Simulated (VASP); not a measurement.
# BaReH9 (P6_3/mmc) in VASP: electric field gradients with r2SCAN

Aim: the electric field gradients of BaReH9 with r2SCAN.

Everything below comes from runs of VASP 6.6.1. Logs are shortened: lines on timing, memory, paths and dates and some standing lists are left out, and cuts for length are marked.

### Step 1. The cell of the first run

The structure is hexagonal, space group P6_3/mmc (No. 194). The conventional cell has a = 5.225 Å, b = 5.225 Å, c = 9.690 Å, α = 90.00°, β = 90.00°, γ = 120.00°. Within 3.7 Å of Ba (site symmetry -3m) lie 18 H at 2.78 to 2.90 Å. Re (site symmetry -6m2) has 9 H at 1.66 to 1.70 Å within 2.2 Å. Within 2.3 Å of H (site symmetry m) lie 1 Re at 1.70 Å and 4 H at 1.91 to 2.09 Å. H (site symmetry mm2) has 1 Re at 1.66 Å and 4 H at 1.91 Å within 2.2 Å.

### Step 2. Electric field gradients, r2SCAN

POSCAR reads:

```
BaReH9
1.0
    5.2252422045      0.0000000000      0.0000000000
   -2.6126211022      4.5251924900      0.0000000000
    0.0000000000      0.0000000000      9.6904683300
Ba Re H
2 2 18
Direct
    0.0000000000      0.0000000000      0.5000000000
    0.0000000000      0.0000000000      0.0000000000
    0.6666666667      0.3333333333      0.7500000000
    0.3333333333      0.6666666667      0.2500000000
    0.5332156750      0.0664313500      0.8736399300
    0.9335686500      0.4667843250      0.8736399300
    0.5332156750      0.4667843250      0.8736399300
    0.4667843250      0.5332156750      0.3736399300
    0.2994286300      0.1497143150      0.7500000000
    0.1497143150      0.2994286300      0.2500000000
    0.1497143150      0.8502856850      0.2500000000
    0.8502856850      0.1497143150      0.7500000000
    0.8502856850      0.7005713700      0.7500000000
    0.7005713700      0.8502856850      0.2500000000
    0.9335686500      0.4667843250      0.6263600700
    0.4667843250      0.9335686500      0.1263600700
    0.4667843250      0.5332156750      0.1263600700
    0.5332156750      0.4667843250      0.6263600700
    0.5332156750      0.0664313500      0.6263600700
    0.0664313500      0.5332156750      0.3736399300
    0.4667843250      0.9335686500      0.3736399300
    0.0664313500      0.5332156750      0.1263600700
```

INCAR.step1 reads:

```
PREC = Accurate
ENCUT = 520
ISMEAR = -1
SIGMA = 0.02
LREAL = Auto
LASPH = True
NELM = 100
NBANDS = 43
GGA = PE
ALGO = Normal
EDIFF = 1E-4
LWAVE = True
LCHARG = False
```

INCAR.step2 reads:

```
PREC = Accurate
ENCUT = 520
EDIFF = 1E-8
ISMEAR = -1
SIGMA = 0.02
LREAL = Auto
LASPH = True
NELM = 100
ALGO = Normal
ISIF = 2
LWAVE = False
LCHARG = False
METAGGA = R2SCAN
LMIXTAU = True
LEFG = True
NBANDS = 43
ISTART = 1
```

KPOINTS reads:

```
regular mesh
0
Gamma
  6 6 3
```

Potentials or basis: VASP PAW PBE potentials, release 64 (Ba_sv, Re, H).

Started as:

```console
> cat potpaw_PBE.64/Ba_sv/POTCAR potpaw_PBE.64/Re/POTCAR potpaw_PBE.64/H/POTCAR > POTCAR
> cp INCAR.step1 INCAR
> mpirun -np 1 vasp_std > vasp.out
> cp INCAR.step2 INCAR
> mpirun -np 1 vasp_std > vasp.out
```

OUTCAR:

```text
PREC = Accurate
   ENCUT = 520
   EDIFF = 1E-8
   ISMEAR = -1
   LREAL = Auto
   LASPH = True
   NELM = 100
   ISIF = 2
   METAGGA = R2SCAN
   ISTART = 1

 ion  position               nearest neighbor table
   1  0.000  0.000  0.500-  11 2.78  12 2.78  10 2.78  13 2.78   9 2.78  14 2.78   3 3.87   4 3.87
                             4 3.87   3 3.87   3 3.87   4 3.87
   2  0.000  0.000  0.000-  11 2.78  12 2.78  10 2.78  13 2.78   9 2.78  14 2.78   3 3.87   4 3.87
                             4 3.87   3 3.87   3 3.87   4 3.87
   3  0.667  0.333  0.750-  12 1.66  13 1.66   9 1.66   5 1.70  19 1.70  15 1.70   6 1.70  18 1.70
                             7 1.70   2 3.87   1 3.87   2 3.87   1 3.87   1 3.87   2 3.87
   4  0.333  0.667  0.250-  11 1.66  10 1.66  14 1.66  16 1.70  21 1.70  20 1.70  22 1.70  17 1.70
                             8 1.70   2 3.87   1 3.87   1 3.87   2 3.87   2 3.87   1 3.87
   5  0.533  0.066  0.874-   3 1.70
   6  0.934  0.467  0.874-   3 1.70
   7  0.533  0.467  0.874-   3 1.70
   8  0.467  0.533  0.374-   4 1.70
   9  0.299  0.150  0.750-   3 1.66   2 2.78   1 2.78
  10  0.150  0.299  0.250-   4 1.66   2 2.78   1 2.78
  11  0.150  0.850  0.250-   4 1.66   2 2.78   1 2.78
  12  0.850  0.150  0.750-   3 1.66   2 2.78   1 2.78
  13  0.850  0.701  0.750-   3 1.66   2 2.78   1 2.78
  14  0.701  0.850  0.250-   4 1.66   2 2.78   1 2.78
  15  0.934  0.467  0.626-   3 1.70
  16  0.467  0.934  0.126-   4 1.70
  17  0.467  0.533  0.126-   4 1.70
  18  0.533  0.467  0.626-   3 1.70
  19  0.533  0.066  0.626-   3 1.70
  20  0.066  0.533  0.374-   4 1.70
  21  0.467  0.934  0.374-   4 1.70
  22  0.066  0.533  0.126-   4 1.70

  LATTYP: Found a hexagonal cell.
 ALAT       =     5.2252422045
 C/A-ratio  =     1.8545491196

  Lattice vectors:

 A1 = (   5.2252422045,   0.0000000000,   0.0000000000)
 A2 = (  -2.6126211022,   4.5251924900,   0.0000000000)
 A3 = (   0.0000000000,   0.0000000000,   9.6904683300)

Analysis of symmetry for initial positions (statically):
=====================================================================
 Subroutine PRICEL returns:
 Original cell was already a primitive cell.

[... 781 lines left out ...]

------------------------ aborting loop because EDIFF is reached ----------------------------------------

  FORCE on cell =-STRESS in cart. coord.  units (eV):
  Direction    XX          YY          ZZ          XY          YZ          ZX
  --------------------------------------------------------------------------------------
  -------------------------------------------------------------------------------------
  Total       -0.1026315     -0.1026315     -0.0695194     -0.0000000      0.0000000      0.0000000
  in kB       -0.7176342     -0.7176342     -0.4861028     -0.0000000      0.0000000      0.0000000
  external PRESSURE =      -0.6404570 kB  Pullay stress =       0.0000000 kB

 VOLUME and BASIS-vectors are now :
 -----------------------------------------------------------------------------
  energy-cutoff  :      520.00
  volume of cell :      229.13
      direct lattice vectors                 reciprocal lattice vectors
     5.225242204  0.000000000  0.000000000     0.191378688  0.110492537  0.000000000
    -2.612621102  4.525192490  0.000000000     0.000000000  0.220985075  0.000000000
     0.000000000  0.000000000  9.690468330     0.000000000  0.000000000  0.103194187

 POSITION                                       TOTAL-FORCE (eV/Angst)
 -----------------------------------------------------------------------------------
      0.00000      0.00000      4.84523         0.000000      0.000000     -0.000000
      0.00000      0.00000      0.00000         0.000000      0.000000     -0.000000
      2.61262      1.50840      7.26785         0.000000      0.000000     -0.000000
     -0.00000      3.01679      2.42262         0.000000      0.000000     -0.000000
      2.61262      0.30061      8.46598        -0.000000     -0.015144      0.007948
      3.65859      2.11229      8.46598         0.013115      0.007572      0.007948
[... 14 lines left out ...]
      0.00000      4.22458      3.62075         0.000000      0.015144      0.007948
     -1.04597      2.41290      1.22449        -0.013115     -0.007572     -0.007948
 -----------------------------------------------------------------------------------
    total drift:                               -0.000000     -0.000000     -0.000000

  FREE ENERGIE OF THE ION-ELECTRON SYSTEM (eV)
  ---------------------------------------------------
  free  energy   TOTEN  =      -227.2907652533 eV

  energy  without entropy=     -227.2907652533  energy(sigma->0) =     -227.29076525

 Electric field gradients (V/A^2)
---------------------------------------------------------------------
 ion       V_xx      V_yy      V_zz      V_xy      V_xz      V_yz
---------------------------------------------------------------------
   1      15.781    15.781   -31.562     0.000     0.000    -0.000
   2      15.781    15.781   -31.562     0.000    -0.000     0.000
   3     -32.394   -32.394    64.788     0.000     0.000     0.000
   4     -32.394   -32.394    64.788     0.000     0.000    -0.000
   5      -4.860     2.012     2.848     0.001    -0.000    -9.328
   6       0.294    -3.142     2.848     2.976     8.078     4.664
[... 14 lines left out ...]
  21      -4.860     2.012     2.848     0.001     0.000     9.328
  22       0.294    -3.142     2.848     2.976     8.078     4.664
---------------------------------------------------------------------

 Electric field gradients after diagonalization (V/A^2)
 (convention: |V_zz| > |V_xx| > |V_yy|)
----------------------------------------------------------------------
 ion       V_xx      V_yy      V_zz     asymmetry (V_yy - V_xx)/ V_zz
----------------------------------------------------------------------
   1      15.781    15.781   -31.562       0.000
   2      15.781    15.781   -31.562       0.000
   3     -32.394   -32.394    64.788       0.000
   4     -32.394   -32.394    64.788       0.000
   5      -6.907    -4.860    11.767       0.174
   6      -6.907    -4.860    11.767       0.174
[... 14 lines left out ...]
  21      -6.907    -4.860    11.767       0.174
  22      -6.907    -4.860    11.767       0.174
----------------------------------------------------------------------

           NMR quadrupolar parameters

 Cq : quadrupolar parameter    Cq=e*Q*V_zz/h
 eta: asymmetry parameters     (V_yy - V_xx)/ V_zz
 Q  : nuclear electric quadrupole moment in mb (millibarn)
----------------------------------------------------------------------
 ion       Cq(MHz)       eta       Q (mb)
----------------------------------------------------------------------
   1      -0.076       0.000       1.000
   2      -0.076       0.000       1.000
   3       0.157       0.000       1.000
   4       0.157       0.000       1.000
   5       0.028       0.174       1.000
   6       0.028       0.174       1.000
[... 14 lines left out ...]
  21       0.028       0.174       1.000
  22       0.028       0.174       1.000
----------------------------------------------------------------------
```

OUTCAR.step1:

```text
PREC = Accurate
   ENCUT = 520
   ISMEAR = -1
   LREAL = Auto
   LASPH = True
[... 854 lines left out ...]
      2.61262      0.30061      8.46598        -0.000000     -0.127503      0.135950
      3.65859      2.11229      8.46598         0.110421      0.063751      0.135950
[... 14 lines left out ...]
      0.00000      4.22458      3.62075         0.000000      0.127503      0.135950
     -1.04597      2.41290      1.22449        -0.110421     -0.063751     -0.135950
 -----------------------------------------------------------------------------------
    total drift:                                0.000000      0.000000     -0.000000

  FREE ENERGIE OF THE ION-ELECTRON SYSTEM (eV)
  ---------------------------------------------------
  free  energy   TOTEN  =       -95.5723666021 eV

  energy  without entropy=      -95.5723666021  energy(sigma->0) =      -95.57236660
```

Run time: 16 min. Hardware: 1 thread of Intel Xeon Platinum 8559C (Emerald Rapids), shared host; peak memory 0.42 GiB.

What came out:

```yaml
Free_energy: -227.2908 eV
Pressure: -0.1 GPa
Largest_force: 0.017 eV/Å
Band_gap_on_the_k_mesh: 4.31 eV, direct
```

Forces on the atoms (eV/Å):
```
Ba   0.000  0.000  0.000
Ba   0.000  0.000  0.000
Re   0.000  0.000  0.000
Re   0.000  0.000  0.000
H    0.000 -0.015  0.008
H    0.013  0.008  0.008
H   -0.013  0.008  0.008
H    0.013 -0.008  0.008
H   -0.012 -0.007  0.000
H    0.000 -0.014  0.000
H   -0.012  0.007  0.000
H    0.012 -0.007  0.000
H    0.000  0.014  0.000
H    0.012  0.007  0.000
H    0.013  0.008 -0.008
H    0.000  0.015 -0.008
H    0.013 -0.008 -0.008
H   -0.013  0.008 -0.008
H    0.000 -0.015 -0.008
H   -0.013 -0.008  0.008
H    0.000  0.015  0.008
H   -0.013 -0.008 -0.008
```

Electric field gradients, principal values (V/Å²):
```csv
atom,least,middle,greatest (by size)
1 Ba,15.781,15.781,-31.562
2 Ba,15.781,15.781,-31.562
3 Re,-32.394,-32.394,64.788
4 Re,-32.394,-32.394,64.788
5 H,-4.860,-6.907,11.767
6 H,-4.860,-6.907,11.767
7 H,-4.859,-6.908,11.767
8 H,-4.859,-6.908,11.767
9 H,-5.295,-8.510,13.806
10 H,-5.295,-8.510,13.806
11 H,-5.295,-8.510,13.805
12 H,-5.295,-8.510,13.805
13 H,-5.295,-8.510,13.806
14 H,-5.295,-8.510,13.806
15 H,-4.860,-6.907,11.767
16 H,-4.860,-6.907,11.767
17 H,-4.859,-6.908,11.767
18 H,-4.859,-6.908,11.767
19 H,-4.860,-6.907,11.767
20 H,-4.860,-6.907,11.767
21 H,-4.860,-6.907,11.767
22 H,-4.860,-6.907,11.767
```

Caveat: without QUAD_EFG the Cq values of the log hold for a quadrupole moment of 1 mb, not for the nuclei; the PAW data sets were made with another functional, which shifts forces and pressure a little; spin-orbit coupling is left out, which moves the levels of the heavy elements.
